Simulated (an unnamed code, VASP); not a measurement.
# Al3BH12O12 in two plane-wave programs

Aim: how closely do two programs agree when they are given the same cell, functional and k mesh? Of the first pair: The structure shown is the start of the unnamed-code relaxation below; VASP solves that cell, so the two are compared at the walk's first step.

Method: plane waves, with VASP 6.6.1 beside it; PBE with D3(BJ), in the unnamed code.

## 1. Set-up

The cell holds 28 atoms: 3 Al, 1 B, 12 H and 12 O. Its edges and angles: a = 5.034 Å, b = 5.110 Å, c = 7.213 Å, α = 90.0°, β = 90.0°, γ = 90.0°. It derives from AlH3O3 (delta-Al(OH)3). As first built, before any earlier steps moved the atoms or strained the cell (in the runner's words): kind solid solution; parent AlH3O3; parent_space_group P2_12_12_1; supercell [[1, 0, 0], [0, 1, 0], [0, 0, 1]]; change 1 of 4 Al replaced by B at random; atoms 28.

## 2. The unnamed code: relaxation, PBE with D3(BJ)

The unnamed code runs on its PAW soft_1 files.

The two programs are compared at the cell with which this relaxation starts, whose forces are those of its first step.

Input file input.yaml:

```yaml
crystal:
  lattice:
    - [5.033911, 0.0, 0.0]
    - [0.0, 5.109695, 0.0]
    - [0.0, 0.0, 7.213215]
  atoms:
    - { symbol: Al, position: [0.736095, 0.507245, 0.501078] }
    - { symbol: Al, position: [0.245759, 0.000825, 0.495744] }
    - { symbol: Al, position: [0.261195, 0.005372, 0.998404] }
    - { symbol: B, position: [0.771217, 0.489902, 0.997382] }
    - { symbol: H, position: [0.586258, 0.187898, 0.702506] }
    - { symbol: H, position: [0.074364, 0.316706, 0.301427] }
    - { symbol: H, position: [0.416544, 0.678512, 0.804177] }
    - { symbol: H, position: [0.926362, 0.826042, 0.201577] }
    - { symbol: H, position: [0.211312, 0.444987, 0.017236] }
    - { symbol: H, position: [0.708324, 0.049705, 0.978351] }
    - { symbol: H, position: [0.781698, 0.961006, 0.470088] }
    - { symbol: H, position: [0.290659, 0.547615, 0.51901] }
    - { symbol: H, position: [0.038965, 0.195751, 0.756462] }
    - { symbol: H, position: [0.532576, 0.317553, 0.244929] }
    - { symbol: H, position: [0.974957, 0.692646, 0.748556] }
    - { symbol: H, position: [0.459548, 0.793245, 0.262394] }
    - { symbol: O, position: [0.559022, 0.188139, 0.5545] }
    - { symbol: O, position: [0.068406, 0.322314, 0.444689] }
    - { symbol: O, position: [0.427125, 0.68807, 0.935453] }
    - { symbol: O, position: [0.927872, 0.812165, 0.063625] }
    - { symbol: O, position: [0.571092, 0.179797, 0.948144] }
    - { symbol: O, position: [0.078535, 0.327347, 0.052222] }
    - { symbol: O, position: [0.425073, 0.675067, 0.552308] }
    - { symbol: O, position: [0.915559, 0.818863, 0.45089] }
    - { symbol: O, position: [0.142234, 0.040129, 0.752657] }
    - { symbol: O, position: [0.631058, 0.474203, 0.241455] }
    - { symbol: O, position: [0.864809, 0.532275, 0.736636] }
    - { symbol: O, position: [0.365069, 0.95785, 0.251767] }
kpoints:
  mp_grid: { grid: [2, 2, 2] }
scf:
  occupations: { method: fermi_dirac, width: 0.05 }
hamiltonian:
  xc: pbe
  dispersion: d3bj
  pseudopotentials: { kind: paw, paw: { folder: soft_1 } }
output:
  forces: true
  stress: true
relax:
  f_tol: 0.03
  max_steps: 100
  escape_saddle: false
  cell: { stress_tol: 0.3, fix: [] }
```

On the command line:

```console
> dft run input.yaml --threads 4 --pin off --max-ram 14336MiB --backend cpu --events-out ev --progress --plain --runs-dir out
```

Numbers of over 12 decimals in the logs are rounded to 6 here.

The log of the run:

```text
Engine: dft, aarch64-unknown-linux-gnu
Pseudopotentials: kind: paw
Pseudopotential: Al, paw, valence charge 3, recommended cutoff 420 eV (normal), soft_1/Al.paw
Pseudopotential: B, paw, valence charge 3, recommended cutoff 420 eV (normal), soft_1/B.paw
Pseudopotential: H, paw, valence charge 1, recommended cutoff 420 eV (normal), soft_1/H.paw
Pseudopotential: O, paw, valence charge 6, recommended cutoff 420 eV (normal), soft_1/O.paw
Functional definition: PBE
  parameter kappa = 0.804
  parameter beta = 0.066725
  exchange = pbe_x(kappa = kappa, mu = beta*pi^2/3)
  correlation = pbe_c(beta = beta)
Crystal: 28 atoms, lattice volume = 185.537 Å³
Basis set: ecut = 420 eV, 3601 PW (Γ), exchange–correlation on 72×72×100 points (8 copies of the dense FFT grid, shifted against one another)
Bands: 76, of which v1, the nominal top of the filled ones, is band 48 counted from 1 (47 counted from 0)
Symmetry: 1 space group operations
Space group: P1 (ITA 1), of the structure as read, at distance tolerance 5.7e-5 Å
k-points: 8
Non-local potential: Al, projectors of the file, l = 0: 2, l = 1: 2, l = 2: 1
Non-local potential: B, projectors of the file, l = 0: 2, l = 1: 2, l = 2: 1
Non-local potential: H, projectors of the file, l = 0: 2, l = 1: 1
Non-local potential: O, projectors of the file, l = 0: 2, l = 1: 2, l = 2: 1
PAW form: soft (Blöchl's): semilocal exchange-correlation on the pseudo side does not see the compensation charge
PAW one-centre angular grid: Al, 110 points (default); XC on 64 Gauss nodes
PAW one-centre angular grid: B, 110 points (default); XC on 64 Gauss nodes
PAW one-centre angular grid: H, 110 points (default); XC on 64 Gauss nodes
PAW one-centre angular grid: O, 110 points (default); XC on 64 Gauss nodes
Initial density: superposition of atomic densities (chi_scale 0.1, normalization cell, long waves kept (reshape's long-wave potential 0.04 eV rms))
Initial wavefunctions: pseudopotential atomic-orbital guess
Functional: x = pbe(κ = 0.804, μ = 0.219515), c = pbe(β = 0.066725)
SCF iter   1: F=—  HF=-8791.459876 eV  |F-HF|=—  |Δ(HF+E_count)|=         —  Δρ=1.45e-1  dr2=3.42e1  ethr=3.10e-3  ⟨swp⟩=6.6  Hψ=2708  notcnv=0  defer=27
preconditioner: auto → Resta (q_TF=auto, 2.445 Å⁻¹)  ε∞=2.9  [insulator: Δε(μ)=5.916 eV  Ē_g=19.306 eV  σ=0.050 eV  W_gap=1.00  n_scr=36 (ndim 8)  ℏωp=26.7 eV  f_vac=0.000  D(μ)=0.00/eV (n_scr^D=0)  ε∞_Penn≈2.9]
SCF iter   2: F=—  HF=-8782.695229 eV  |F-HF|=—  |Δ(HF+E_count)|=    8.76e0  Δρ=5.12e-2  dr2=2.01e0  ethr=3.10e-3  ⟨swp⟩=3.5  Hψ=1270  notcnv=0  defer=178
SCF iter   3: F=—  HF=-8782.544892 eV  |F-HF|=—  |Δ(HF+E_count)|=   1.50e-1  Δρ=2.63e-2  dr2=6.37e-1  ethr=2.09e-3  ⟨swp⟩=2.0  Hψ=605  notcnv=0  defer=178
SCF iter   4: F=—  HF=-8782.549994 eV  |F-HF|=—  |Δ(HF+E_count)|=   5.10e-3  Δρ=2.71e-3  dr2=1.01e-2  ethr=6.63e-4  ⟨swp⟩=2.6  Hψ=761  notcnv=0  defer=178
SCF iter   5: F=—  HF=-8782.557836 eV  |F-HF|=—  |Δ(HF+E_count)|=   7.84e-3  Δρ=8.66e-4  dr2=1.16e-3  ethr=1.05e-5  ⟨swp⟩=2.0  Hψ=861  notcnv=0  defer=178
SCF iter   6: F=—  HF=-8782.558597 eV  |F-HF|=—  |Δ(HF+E_count)|=   7.61e-4  Δρ=2.44e-4  dr2=6.62e-5  ethr=1.21e-6  ⟨swp⟩=2.1  Hψ=812  notcnv=0  defer=178
SCF iter   7: F=—  HF=-8782.558797 eV  |F-HF|=—  |Δ(HF+E_count)|=   2.00e-4  Δρ=4.40e-5  dr2=3.17e-6  ethr=6.90e-8  ⟨swp⟩=2.0  Hψ=897  notcnv=0  defer=178
SCF iter   8: F=—  HF=-8782.558802 eV  |F-HF|=—  |Δ(HF+E_count)|=   5.54e-6  Δρ=9.93e-6  dr2=1.32e-7  ethr=3.31e-9  ⟨swp⟩=2.0  Hψ=814  notcnv=0  defer=178
SCF iter   9: F=-8782.558802 eV  HF=-8782.558802 eV  |F-HF|=3.82e-11  |Δ(HF+E_count)|=   1.70e-7  Δρ=3.00e-6  dr2=1.06e-8  ethr=1.04e-10  ⟨swp⟩=5.0  Hψ=1816  notcnv=0
WARN: dispersion: an atom stands within reach of a switch of its C6 between two reference coordination numbers of its element: through that C6 alone, e_disp changes by 0.025 eV or more while the distances to its neighbours run over a stretch of 0.05 Å that contains this geometry (sites counted from 0 in the run's list of atoms or, in a supercell that it derives, in that cell's: here a list of 28) — site 3 (B): coordination number 2.552 (about 1.99 to 3.12 with every neighbour 0.05 Å farther or nearer), switch near 2.428 between the references 2.913 (weight 0.72) and 1.944 (weight 0.28), e_disp changing by some 0.07 eV. [rest of the remark cut]
SCF 1 converged in 9 iterations: F = -8782.558802 eV  dr2 = 1.06e-8
[...]
SCF 26 converged in 6 iterations: F = -8786.643717 eV  dr2 = 4.83e-8
relax step  26: F+E_penalty+E_count = -8786.64371720 eV  Δ(F+E_penalty+E_count) = -1.659e-5 eV  max|allowed force component| = 8.353e-2 eV/Å  Δτ_max = 0.0136 Å  P = -0.150 GPa  Ω = 193.745 Å³  energy of the carried Pulay correction = -5.644e-3 eV  (6 SCF iters, dr2 threshold 4.49e-7 eV, accepted)
[...]
relax step  27: F+E_penalty+E_count = -8786.64497518 eV  Δ(F+E_penalty+E_count) = -1.258e-3 eV  max|allowed force component| = 1.685e-2 eV/Å  Δτ_max = 0.0074 Å  P = +0.006 GPa  Ω = 193.611 Å³  energy of the carried Pulay correction = -5.113e-3 eV  (5 SCF iters, dr2 threshold 4.36e-7 eV, accepted)
[...]
relax step  28: F+E_penalty+E_count = -8786.65059813 eV  Δ(F+E_penalty+E_count) = -5.623e-3 eV  max|allowed force component| = 1.669e-2 eV/Å  Δτ_max = 0.0000 Å  P = +0.014 GPa  Ω = 193.611 Å³  stress off target by 6.65e-2 GPa  SCF on the basis re-selected at this cell (its energy is not comparable with the rows above)  (4 SCF iters)
basis re-selected at this cell: Δ(F+E_penalty+E_count) = -5.623e-3 eV, ΔP = +0.008 GPa vs the last step (what re-selecting the basis moved, of the pressure what is left beyond the Pulay correction that the steps carried, after the strain that the cell walked since its last selection, with what the two solves' SCF thresholds leave and, on support functions, any second-order correction that the steps lacked; it is no m [...]
SCF converged after 4 iterations
Free energy (F): -8786.650598 eV
Harris-Foulkes:  -8786.650598 eV  (|F-HF|=1.38e-8)
Internal energy: -8786.650598 eV  (E = F + TS)
E sigma→0 (E₀):  -8786.650598 eV
Fermi energy:    6.200011 eV
--- Per-component energies (eV) ---
  E_band       = -353.976839
  E_kinetic    = 2337.286153
  E_local      = -4947.836995  (includes V_loc(G=0)·N_el)
  E_nonlocal   = 675.252955
  E_hartree    = 1750.394734
  E_xc         = -1116.260328
  E_vxc        = -1366.651033  (∫ρ·V_xc dr)
  E_paw        = -3454.422021  (= ΣΔE_a)
  E_vpaw       = -552.815359  (= ΣTr[D̂ρ^β])
  E_aug_tail   = -0.001506  (compensation charges beyond the density's cutoff)
  E_ewald      = -4028.126081
  E_disp       = -2.937510  (pairwise vdW)
  E_smearing   = -0.000000  (= −TS)
  E_closure    = -0.000000  (closes the sum)
  Σ components = -8786.650598   (vs F -8786.650598, Δ=0.00e0)
--- Forces (eV/Å), atoms counted from 1 ---
  atom   1  Al    -0.00283337     0.00222489    -0.00243197
  atom   2  Al     0.00760141    -0.00797915    -0.00187888
  atom   3  Al     0.00451676     0.00221744     0.00332715
  atom   4  B     -0.00089423     0.01669398     0.00327582
  atom   5  H     -0.00069746    -0.00265874     0.00257232
  atom   6  H     -0.00172677     0.00158330    -0.00726424
  atom   7  H      0.00090604    -0.00454518    -0.00328436
  atom   8  H      0.00109614    -0.00158461    -0.00134384
  atom   9  H      0.00028323    -0.00747150     0.00159043
  atom  10  H     -0.01101080     0.00098828     0.00278504
  atom  11  H      0.00633997    -0.00180644    -0.00036595
  atom  12  H     -0.00321863    -0.00183889    -0.00049034
  atom  13  H      0.00169778     0.00229714    -0.00114424
  atom  14  H     -0.00437012     0.00107394     0.00789247
  atom  15  H     -0.00066492    -0.00217204    -0.00139488
  atom  16  H     -0.00006746    -0.00276425    -0.00159624
  atom  17  O      0.00004630     0.00104817    -0.00142501
  atom  18  O      0.00038491     0.00750231     0.00507840
  atom  19  O     -0.00032958     0.00352985     0.00011218
  atom  20  O     -0.00312025    -0.00005374    -0.00225501
  atom  21  O     -0.00636345    -0.00430649     0.00314614
  atom  22  O      0.00823375    -0.00952983    -0.00156950
  atom  23  O     -0.00484671     0.00308431     0.00043899
  atom  24  O     -0.00457477     0.00182614     0.00546873
  atom  25  O      0.00692129    -0.00313252    -0.00623674
  atom  26  O      0.00623355    -0.00437839    -0.00545760
  atom  27  O      0.00048827     0.00561116    -0.00411791
  atom  28  O     -0.00003245     0.00454362     0.00657696
  max |Σ_I F_I| component: 7.92e-6 eV/Å
--- Stress (GPa, compression-positive) ---
        0.046622      -0.027634       0.023010
       -0.027636      -0.007354      -0.004725
        0.023013      -0.004729       0.002019
  P = ⅓ Tr σ = 0.0138 GPa (0.138 kbar)
--- Relaxed structure (26 steps of the walk, 23 accepted, 2 SCFs on fresh bases) ---
  F+E_penalty+E_count = -8786.65059813 eV   max|allowed force component| = 1.669e-2 eV/Å   (the final SCF, on the basis selected at the relaxed cell)
  cell:  # Å, volume = 193.6105 Å³
    - [5.149711, 0.034053, 0.203860]
    - [0.034566, 5.103618, -0.062656]
    - [0.292116, -0.088450, 7.379642]
  atoms:
    - { symbol: Al, position: [0.725273, 0.511461, 0.510772] }
    - { symbol: Al, position: [0.238140, 0.010632, 0.501926] }
    - { symbol: Al, position: [0.238408, -0.00783586, 0.987514] }
    - { symbol: B, position: [0.890639, 0.496666, 1.111330] }
    - { symbol: H, position: [0.552380, 0.169703, 0.698075] }
    - { symbol: H, position: [0.096423, 0.321345, 0.314009] }
    - { symbol: H, position: [0.563311, 0.624257, 0.850339] }
    - { symbol: H, position: [0.914834, 0.830040, 0.240418] }
    - { symbol: H, position: [0.304051, 0.501859, -0.035723] }
    - { symbol: H, position: [0.691563, 0.052372, 0.933800] }
    - { symbol: H, position: [0.768948, 0.974236, 0.478550] }
    - { symbol: H, position: [0.270830, 0.551498, 0.510156] }
    - { symbol: H, position: [-0.00786814, 0.199950, 0.764771] }
    - { symbol: H, position: [0.585470, 0.274029, 0.216576] }
    - { symbol: H, position: [0.916476, 0.716061, 0.751943] }
    - { symbol: H, position: [0.468125, 0.836249, 0.232161] }
    - { symbol: O, position: [0.549374, 0.191749, 0.557443] }
    - { symbol: O, position: [0.059318, 0.326416, 0.446294] }
    - { symbol: O, position: [0.389126, 0.666692, 0.929065] }
    - { symbol: O, position: [0.940787, 0.768814, 0.099966] }
    - { symbol: O, position: [0.537885, 0.143688, 0.899482] }
    - { symbol: O, position: [0.060042, 0.307084, 0.056334] }
    - { symbol: O, position: [0.401211, 0.690566, 0.524897] }
    - { symbol: O, position: [0.901778, 0.834154, 0.435230] }
    - { symbol: O, position: [0.093209, 0.034242, 0.752696] }
    - { symbol: O, position: [0.669510, 0.448137, 0.233692] }
    - { symbol: O, position: [0.808878, 0.559555, 0.744230] }
    - { symbol: O, position: [0.363565, 0.997609, 0.237721] }
```

Wall time 57 s (4 threads of Arm Neoverse V1, shared host); peak memory 0.64 GiB.

Reading the cycles: dr2 is the Hartree energy of the density residual (eV), the measure of convergence; HF is the Harris–Foulkes estimate of the energy, which meets the free energy F at convergence.

(Part 1 of 3 ends here.)

[Lines on the potential files, build, host, timing and source positions are cut from VASP's logs without a mark.]

[Logs are printed without paths, hosts, clocks, repeated set-up lines and the standing remarks that a program may print on its own settings, such as how far it seeks lower states.]

[Hosts, paths, dates, database ids (printed as entryN), source tags and the programs' standing remarks are cut or masked in the printed files.]

[VASP runs that did not converge can be left out without a line of their own.]
